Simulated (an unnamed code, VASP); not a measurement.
# CuSn (P6_3/mmc): VASP beside the unnamed code, part 2 of 2

Aim: how closely do two programs agree when they are given the same cell, functional and k mesh? The cell is taken from a series of runs on this material, whose earlier steps may have relaxed, scaled, displaced or heated it; both programs get it as it stands.

VASP 6.6.1 and the unnamed code.

So far: Set-up; the unnamed code: relaxation of cell and atoms, r2SCAN; VASP: relaxation of cell and atoms, r2SCAN.

## 3. VASP: relaxation of cell and atoms, r2SCAN (continued)

Level of this step: r2SCAN; plane waves and PAW (Cu, Sn_d) (VASP).

Numbers of over 12 decimals in the logs are rounded to 6 here.

OUTCAR, selected parts (step 3):

```text
ion  position               nearest neighbor table
   1  0.000  0.000  0.000-   2 2.51   2 2.51   3 2.70   4 2.70   3 2.70   4 2.70   4 2.70   3 2.70

  LATTYP: Found a hexagonal cell.
 ALAT       =     4.1375280000
 C/A-ratio  =     1.2139468301

 Subroutine GETGRP returns: Found 24 space group operations
 (whereof 12 operations were pure point group operations)

The static configuration has the point symmetry D_3d.
 The point group associated with its full space group is D_6h.

 Found     80 irreducible k-points:

   k-points           NKPTS =     80   k-points in BZ     NKDIM =     80   number of bands    NBANDS=     31

   dimension x,y,z NGX =    36 NGY =   36 NGZ =   42
   dimension x,y,z NGXF=    72 NGYF=   72 NGZF=   84

   ENCUT  =  660.0 eV  48.51 Ry    6.96 a.u.   8.67  8.67 10.52*2*pi/ulx,y,z

   NELECT =      50.0000    total number of electrons

 k-points in reciprocal lattice and weights: Automatic mesh
   0.00000000  0.00000000  0.00000000       0.001
   0.09090909  0.00000000  0.00000000       0.006
   0.18181818  0.00000000  0.00000000       0.006
   0.27272727  0.00000000  0.00000000       0.006
   0.36363636  0.00000000  0.00000000       0.006
   0.45454545  0.00000000  0.00000000       0.006
   0.09090909  0.09090909  0.00000000       0.006
   0.18181818  0.09090909  0.00000000       0.012
   0.27272727  0.09090909  0.00000000       0.012
[...]
0.27272727  0.27272727  0.50000000       0.006
   0.36363636  0.27272727  0.50000000       0.006

 average (electrostatic) potential at core
       1 -69.0451       2 -69.0451       3-104.1711       4-104.1711

 E-fermi :   8.3744

 k-point     1 :       0.0000    0.0000    0.0000
  band No.  band energies     occupation
    ...
     19       4.8341      2.00000
     20       4.8341      2.00000
     21       5.3745      2.00000
     22       5.3745      2.00000
     23       6.9011      2.00000
     24       9.4680      0.00000
     25       9.4680      0.00000
     26      10.6707      0.00000
     27      10.6707      0.00000
     28      12.1768      0.00000
    ...

 k-point     2 :       0.0909    0.0000    0.0000
  band No.  band energies     occupation
    ...
     20       4.8418      2.00000
     21       5.3723      2.00000
     22       5.3747      2.00000
     23       6.8900      2.00000
     24       8.3375      1.35318
     25       8.8424      0.00017
     26      10.4010      0.00000
     27      11.3477      0.00000
     28      13.0139      0.00000
     29      13.4957      0.00000
    ...

 k-point     3 :       0.1818    0.0000    0.0000
  band No.  band energies     occupation
    ...
     21       5.3669      2.00000
     22       5.3754      2.00000
     23       6.7545      2.00000
     24       6.8581      2.00000
     25       7.9516      1.99957
     26       9.7571      0.00000
     27      12.3087      0.00000
     28      12.8617      0.00000
     29      13.8616      0.00000
     30      14.2147      0.00000
    ...

  Total        0.0030819      0.0030819     -0.0115324      0.0000000      0.0000000      0.0000000
  in kB        0.0661843      0.0661843     -0.2476635      0.0000000      0.0000000      0.0000000
  external PRESSURE =      -0.0384316 kB  Pullay stress =       0.0000000 kB

  energy-cutoff  :      660.00
  volume of cell :       74.61
      direct lattice vectors                 reciprocal lattice vectors
     4.141712403  0.000000000 -0.000000000     0.241446026  0.139398942 -0.000000000
    -2.070856201  3.586827798 -0.000000000    -0.000000000  0.278797884  0.000000000
     0.000000000 -0.000000000  5.022017962    -0.000000000  0.000000000  0.199123143

 POSITION                                       TOTAL-FORCE (eV/Angst)
 -----------------------------------------------------------------------------------
      4.14171      0.00000      0.00000        -0.000000     -0.000000      0.000000
      4.14171      0.00000      2.51101        -0.000000      0.000000      0.000000
     -0.00000      2.39122      1.25550         0.000000      0.000000     -0.000000
      2.07086      1.19561      3.76651         0.000000     -0.000000      0.000000
 -----------------------------------------------------------------------------------
    total drift:                                0.000000      0.000000      0.000000

  FREE ENERGIE OF THE ION-ELECTRON SYSTEM (eV)
  ---------------------------------------------------
  free  energy   TOTEN  =       -71.1050783004 eV

  energy  without entropy=      -71.0928481335  energy(sigma->0) =      -71.09896322

 reached required accuracy - stopping structural energy minimisation

 total charge
# of ion       s       p       d       tot
------------------------------------------
    1        0.461   0.433   9.175  10.069
    2        0.461   0.433   9.175  10.069
    3        1.149   1.147  10.004  12.300
    4        1.149   1.147  10.004  12.300
--------------------------------------------------
tot          3.219   3.160  38.358  44.738

[... 3 further parts left out ...]
```

CONTCAR:

```
CuSn
   1.00000000000000
     4.1417124025999126    0.0000000000000000   -0.0000000000000000
    -2.0708562012999563    3.5868277978683163   -0.0000000000000000
     0.0000000000000000   -0.0000000000000000    5.0220179616494676
  Cu              Sn
     2     2
Direct
     1.0000000000000000    0.0000000000000000    0.0000000000000000
     1.0000000000000000    0.0000000000000000    0.5000000000000000
     0.3333333332999970    0.6666666667000030    0.2500000000000000
     0.6666666667000030    0.3333333332999970    0.7500000000000000
```

## 4. Comparison

Known differences besides the potentials themselves: VASP keeps PBE cores, the unnamed code makes them for the functional; the data sets hold 66 valence electrons in the unnamed code (on its PAW soft_1 files) and 50 in VASP; the cutoff is 500 eV in the unnamed code and 660 eV in VASP; the unnamed code adds a Pulay correction to the stress that steers its cell, VASP none. Total energies have different zeros and are not compared.

Compared:

```csv
quantity,unnamed code,VASP,difference
volume (Å³),74.45,74.61,-0.21 %
"edge a after relaxation, in the typed setting (Å)",4.140,4.142,-0.04 %
"edge c after relaxation, in the typed setting (Å)",5.016,5.022,-0.12 %
```

## 5. What came out

```
difference in volume (relaxation of cell and atoms, r2SCAN) : -0.21 %
```

In words: The difference in volume is -0.21 % (relaxation of cell and atoms, r2SCAN), within the 1.2 % picked in this series as the mark of a large difference, as far as the stopping tolerances let one tell. The data sets hold unlike numbers of valence electrons (66 in the unnamed code and 50 in VASP), so part of the differences may come from the potentials. How closely two codes agree says nothing of how well the functional describes the real material.

Wall times of the underlying runs (cell relaxation, r2SCAN, CuSn, 4 atoms, k-mesh 11×11×8), on shared hosts:

| program | cutoff | hardware | wall time |
| --- | --- | --- | --- |
| VASP | 660 eV | 2 MPI ranks of Intel Xeon Platinum 8488C (Sapphire Rapids) | not given |
| unnamed code | 500 eV | 4 threads of Arm Neoverse V1 | 28 s |

[Lines on the potential files, build, host, timing and source positions are cut from VASP's logs without a mark.]

[Logs are printed without paths, hosts, clocks, repeated set-up lines and the standing remarks that a program may print on its own settings, such as how far it seeks lower states.]

[Hosts, paths, dates, database ids (printed as entryN), source tags and the programs' standing remarks are cut or masked in the printed files.]

[VASP runs that did not converge can be left out without a line of their own.]
